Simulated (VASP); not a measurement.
# Lattice of LaSb across functionals and dispersion corrections

Which functional gives the lattice of LaSb as experiment finds it, and is a dearer one worth its cost? The levels: PBEsol, LDA, PBE, r2SCAN and PBEsol + D3(BJ). The start is a cell from a database of measured crystal structures.

Main program and level: VASP 6.6.1; PBEsol; plane waves and PAW (La, Sb), in the first sound run; inputs show where later runs differ.

**1. Set-up**

Before any relaxation, the start is as follows. Symmetry: Fm-3m, No. 225, cubic system. Conventional cell: a = 6.490 Å, b = 6.490 Å, c = 6.490 Å, α = 90.00°, β = 90.00°, γ = 90.00°. Nearest to La lie 6 Sb at 3.25 Å. Nearest to Sb lie 6 La at 3.25 Å. Farther neighbours are not listed.

**2. Relaxation with PBEsol**

The start need not lie at this functional's minimum. ISIF = 3 frees volume, shape and positions, and EDIFFG sets the threshold on forces and stress at which the search stops. PBEsol restores the gradient expansion of exchange and is tuned for the cells of solids.

File INCAR:

```
SYSTEM = LaSb
PREC = Accurate
ENCUT = 520
EDIFF = 1E-06
NELM = 100
ISMEAR = -1
SIGMA = 0.05
LREAL = .FALSE.
ALGO = Normal
GGA = PS
NBANDS = 14
LASPH = .TRUE.
LORBIT = 11
LWAVE = .FALSE.
LCHARG = .FALSE.
KPAR = 2
IBRION = 2
NSW = 60
ISIF = 3
EDIFFG = -0.01
```

File POSCAR:

```
LaSb
1.0
    0.0000000000      3.2450000000      3.2450000000
    3.2450000000      0.0000000000      3.2450000000
    3.2450000000      3.2450000000      0.0000000000
La Sb
1 1
Direct
    0.0000000000      0.0000000000      0.0000000000
    0.5000000000      0.5000000000      0.5000000000
```

File KPOINTS:

```
Automatic mesh
0
Gamma
5 5 5
0 0 0
```

The projector-augmented-wave data sets are La and Sb (PBE family, release 64).

Command:

```sh
mpirun -np 2 vasp_std
```

What it wrote:

```text
[banner, memory and clock lines left out]
running    2 mpi-ranks, on    1 nodes
 distrk:  each k-point on    1 cores,    2 groups
 distr:  one band on    1 cores,    1 groups

 POSCAR found type information on POSCAR LaSb
 POSCAR found :  2 types and       2 ions
|                                                                             |
|               ----> ADVICE to this user running VASP <----                  |
|                                                                             |
|     You enforced a specific xc type in the INCAR file but a different       |
|     [... a line on the potential file left out ...]
|     I HOPE YOU KNOW WHAT YOU ARE DOING!                                     |
|                                                                             |

 LDA part: xc-table for (Slater+PW92), standard interpolation
 POSCAR, INCAR and KPOINTS ok, starting setup
 FFT: planning ... GRIDC
 FFT: planning ... GRID_SOFT
 FFT: planning ... GRID
 WAVECAR not read
 entering main loop
       N       E                     dE             d eps       ncg     rms          rms(c)
DAV:   1     0.133150297969E+03    0.13315E+03   -0.54320E+03   280   0.138E+03
DAV:   2     0.126389459442E+01   -0.13189E+03   -0.12407E+03   366   0.202E+02
DAV:   3    -0.119666126724E+02   -0.13231E+02   -0.13030E+02   408   0.990E+01
DAV:   4    -0.124654784589E+02   -0.49887E+00   -0.49724E+00   526   0.164E+01
DAV:   5    -0.124815373141E+02   -0.16059E-01   -0.16047E-01   412   0.268E+00    0.333E+00
DAV:   6    -0.124043608688E+02    0.77176E-01   -0.15223E-01   432   0.187E+00    0.213E+00
DAV:   7    -0.123903059836E+02    0.14055E-01   -0.69092E-02   440   0.168E+00    0.644E-01
DAV:   8    -0.123921366378E+02   -0.18307E-02   -0.15828E-02   464   0.111E+00    0.134E-01
DAV:   9    -0.123928803826E+02   -0.74374E-03   -0.43237E-03   522   0.546E-01    0.846E-02
DAV:  10    -0.123929501309E+02   -0.69748E-04   -0.16588E-04   496   0.838E-02    0.663E-02
DAV:  11    -0.123930917534E+02   -0.14162E-03   -0.65178E-04   408   0.190E-01    0.268E-02
DAV:  12    -0.123931270038E+02   -0.35250E-04   -0.29251E-04   536   0.108E-01    0.158E-02
DAV:  13    -0.123931265035E+02    0.50029E-06   -0.46769E-06   382   0.132E-02
   1 F= -.12393127E+02 E0= -.12389528E+02  d E =-.123931E+02
 curvature:   0.00 expect dE= 0.000E+00 dE for cont linesearch  0.000E+00
 trial: gam= 0.00000 g(F)=  0.152E-61 g(S)=  0.130E-01 ort = 0.000E+00 (trialstep = 0.100E+01)
 search vector abs. value=  0.130E-01
 bond charge predicted
       N       E                     dE             d eps       ncg     rms          rms(c)
DAV:   1    -0.124644337676E+02   -0.71307E-01   -0.21256E+00   390   0.134E+01    0.123E+00
DAV:   2    -0.124114234267E+02    0.53010E-01   -0.14158E-01   454   0.510E+00    0.638E-01
DAV:   3    -0.123949014729E+02    0.16522E-01   -0.10078E-01   474   0.305E+00    0.194E-01
DAV:   4    -0.123943761179E+02    0.52535E-03   -0.68680E-03   482   0.900E-01    0.110E-01
DAV:   5    -0.123943608816E+02    0.15236E-04   -0.10800E-03   500   0.282E-01    0.599E-02
DAV:   6    -0.123944148492E+02   -0.53968E-04   -0.73731E-05   496   0.529E-02    0.450E-02
DAV:   7    -0.123944439713E+02   -0.29122E-04   -0.17357E-04   494   0.127E-01    0.102E-02
DAV:   8    -0.123944437505E+02    0.22074E-06   -0.24228E-05   498   0.449E-02    0.267E-03
DAV:   9    -0.123944437077E+02    0.42842E-07   -0.67657E-07   306   0.103E-02
   2 F= -.12394444E+02 E0= -.12390577E+02  d E =-.131720E-02
 trial-energy change:   -0.001317  1 .order   -0.001530   -0.012992    0.009932
 step:   0.5530(harm=  0.5667)  dis= 0.00000  next Energy=   -12.396683 (dE=-0.356E-02)
 bond charge predicted
       N       E                     dE             d eps       ncg     rms          rms(c)
DAV:   1    -0.124110487665E+02   -0.16605E-01   -0.42314E-01   384   0.584E+00    0.569E-01
DAV:   2    -0.123996760195E+02    0.11373E-01   -0.33816E-02   466   0.253E+00    0.273E-01
DAV:   3    -0.123966804068E+02    0.29956E-02   -0.16414E-02   482   0.125E+00    0.702E-02
DAV:   4    -0.123966070851E+02    0.73322E-04   -0.77477E-04   448   0.287E-01    0.379E-02
DAV:   5    -0.123966044736E+02    0.26115E-05   -0.31308E-04   506   0.142E-01    0.213E-02
DAV:   6    -0.123966158803E+02   -0.11407E-04   -0.82353E-05   500   0.680E-02    0.232E-02
DAV:   7    -0.123966142759E+02    0.16044E-05   -0.49312E-05   466   0.637E-02    0.724E-03
DAV:   8    -0.123966112650E+02    0.30109E-05   -0.17335E-05   490   0.322E-02    0.254E-03
DAV:   9    -0.123966113830E+02   -0.11800E-06   -0.50416E-07   266   0.643E-03
   3 F= -.12396611E+02 E0= -.12392808E+02  d E =-.348488E-02
 curvature:  -0.28 expect dE=-0.117E-05 dE for cont linesearch -0.117E-05
 trial: gam=-0.01753 g(F)=  0.971E-61 g(S)=  0.414E-05 ort = 0.232E-03 (trialstep = 0.911E+00)
 search vector abs. value=  0.142E-08
 reached required accuracy - stopping structural energy minimisation
```

It took 22 s on 2 MPI ranks of AMD EPYC 9R14 (Zen 4), shared host; peak memory 0.38 GiB; 41 s of CPU time.

Lines that name or quote the potential files are left out of all logs, and their timing lines are given in words.

From OUTCAR (step 2):

```text
ion  position               nearest neighbor table
   1  0.000  0.000  0.000-   2 3.25   2 3.25   2 3.25   2 3.25   2 3.25   2 3.25
   2  0.500  0.500  0.500-   1 3.25   1 3.25   1 3.25   1 3.25   1 3.25   1 3.25

  LATTYP: Found a face centered cubic cell.
 ALAT       =     6.4900000000

 Subroutine GETGRP returns: Found 48 space group operations
 (whereof 48 operations were pure point group operations)

The static configuration has the point symmetry O_h .

 Found     10 irreducible k-points:

   k-points           NKPTS =     10   k-points in BZ     NKDIM =     10   number of bands    NBANDS=     14

   dimension x,y,z NGX =    36 NGY =   36 NGZ =   36
   dimension x,y,z NGXF=    72 NGYF=   72 NGZF=   72

   ENCUT  =  520.0 eV  38.22 Ry    6.18 a.u.   8.53  8.53  8.53*2*pi/ulx,y,z

   NELECT =      16.0000    total number of electrons

 k-points in reciprocal lattice and weights: Automatic mesh
   0.00000000  0.00000000  0.00000000       0.008
   0.20000000  0.00000000  0.00000000       0.064
   0.40000000  0.00000000  0.00000000       0.064
   0.20000000  0.20000000  0.00000000       0.048
   0.40000000  0.20000000  0.00000000       0.192
  -0.40000000  0.20000000  0.00000000       0.192
  -0.20000000  0.20000000  0.00000000       0.096
   0.40000000  0.40000000  0.00000000       0.048
  -0.40000000  0.40000000  0.00000000       0.096
  -0.40000000  0.40000000  0.20000000       0.192

 average (electrostatic) potential at core
       1 -97.0976       2 -84.3313

 E-fermi :   6.5792

 k-point     1 :       0.0000    0.0000    0.0000
  band No.  band energies     occupation
      1     -25.7012      2.00000
      2      -9.3245      2.00000
      3      -9.3245      2.00000
      4      -9.3245      2.00000
      5      -2.2669      2.00000
      6       6.9709      0.00079
      7       6.9709      0.00079
      8       6.9709      0.00079
      9       7.9740      0.00000
     10       7.9740      0.00000
    ...

 k-point     2 :       0.2000    0.0000    0.0000
  band No.  band energies     occupation
    ...
      4      -9.3294      2.00000
      5      -1.8450      2.00000
      6       5.3704      2.00000
      7       6.0010      1.99998
      8       6.0010      1.99998
      9       8.1174      0.00000
     10       8.3909      0.00000
     11       8.3909      0.00000
     12       9.0513      0.00000
     13       9.0513      0.00000
    ...

 k-point     3 :       0.4000    0.0000    0.0000
  band No.  band energies     occupation
    ...
      4      -9.3372      2.00000
      5      -1.0460      2.00000
      6       3.7000      2.00000
      7       5.1644      2.00000
      8       5.1644      2.00000
      9       8.5223      0.00000
     10       8.8832      0.00000
     11       8.8832      0.00000
     12       9.1293      0.00000
     13       9.1293      0.00000
    ...

  Total       -0.0075612     -0.0075612     -0.0075612     -0.0000000      0.0000000     -0.0000000
  in kB       -0.1803074     -0.1803074     -0.1803074     -0.0000000      0.0000000     -0.0000000
  external PRESSURE =      -0.1803074 kB  Pullay stress =       0.0000000 kB

  energy-cutoff  :      520.00
  volume of cell :       67.19
      direct lattice vectors                 reciprocal lattice vectors
     0.000000000  3.226659820  3.226659820    -0.154959006  0.154959006  0.154959006
     3.226659820  0.000000000  3.226659820     0.154959006 -0.154959006  0.154959006
     3.226659820  3.226659820 -0.000000000     0.154959006  0.154959006 -0.154959006

 POSITION                                       TOTAL-FORCE (eV/Angst)
 -----------------------------------------------------------------------------------
      0.00000      0.00000      0.00000        -0.000000      0.000000     -0.000000
      3.22666      3.22666      3.22666         0.000000     -0.000000      0.000000
 -----------------------------------------------------------------------------------
    total drift:                                0.000000      0.000000      0.000000

  FREE ENERGIE OF THE ION-ELECTRON SYSTEM (eV)
  ---------------------------------------------------
  free  energy   TOTEN  =       -12.3966113830 eV

  energy  without entropy=      -12.3890049836  energy(sigma->0) =      -12.39280818

 reached required accuracy - stopping structural energy minimisation

 total charge
# of ion       s       p       d       f       tot
--------------------------------------------------
    1        2.028   5.635   0.705   0.117   8.485
    2        1.130   1.416   0.011   0.000   2.557
--------------------------------------------------
tot          3.159   7.051   0.716   0.117  11.042

[... 3 further parts left out ...]
```

The k-mesh is coarse for a metal. The PAW data sets were made with PBE, which is usual practice but a small mismatch for other functionals. The run keeps the 48 symmetry operations of its start, so it cannot find a distortion of lower symmetry.

Relaxation path:

```csv
step,energy less that of the first step (eV),largest force (eV/Å),pressure (GPa),volume (Å³)
1,0.0000,0.0000,-0.99,68.34
2,-0.0013,0.0000,0.78,66.27
3,-0.0035,0.0000,-0.02,67.19
```

```csv
"conventional cell, symmetrised",before,after,change
a (Å),6.490,6.453,-0.6 %
b (Å),6.490,6.453,-0.6 %
c (Å),6.490,6.453,-0.6 %
volume (Å³/atom),34.17,33.59,-1.7 %
```

The relaxed structure:

```cif
data_structure
_symmetry_space_group_name_H-M 'P 1'
_symmetry_Int_Tables_number 1
_cell_length_a 4.5632
_cell_length_b 4.5632
_cell_length_c 4.5632
_cell_angle_alpha 60.000
_cell_angle_beta 60.000
_cell_angle_gamma 60.000
_cell_volume 67.19
loop_
_atom_site_label
_atom_site_type_symbol
_atom_site_fract_x
_atom_site_fract_y
_atom_site_fract_z
_atom_site_occupancy
La1 La 0.00000 0.00000 0.00000 1
Sb2 Sb 0.50000 0.50000 0.50000 1
```

Numbers from this step:

- electrons: 16
- bands: 14
- irreducible k-points: 10
- symmetry operations: 48
- free energy (TOTEN): -12.40 eV
- energy at zero smearing: -12.39 eV
- Fermi energy: 6.579 eV
- pressure: -0.01803 GPa
- metallic: yes
- SCF cycles over all ionic steps: 31

It ends with forces that vanish by symmetry and a pressure of -0.02 GPa. The volume lies -1.7 % from that of the database's start, which holds the thermal and zero-point expansion of its experiment. The conventional cell has a = 6.453 Å.

(Part 1 of 3 ends here.)

[Lines on the potential files, build, host, timing and source positions are cut from VASP's logs without a mark.]

[Logs are printed without paths, hosts, clocks, repeated set-up lines and the standing remarks that a program may print on its own settings, such as how far it seeks lower states.]

[Hosts, paths, dates, database ids (printed as entryN), source tags and the programs' standing remarks are cut or masked in the printed files.]

[A measured line is paired with the nearest computed mode of its activity, which favours agreement.]

[In band tables of VASP the shares of atoms and orbitals are scaled to a sum of 1 inside the atoms' spheres.]
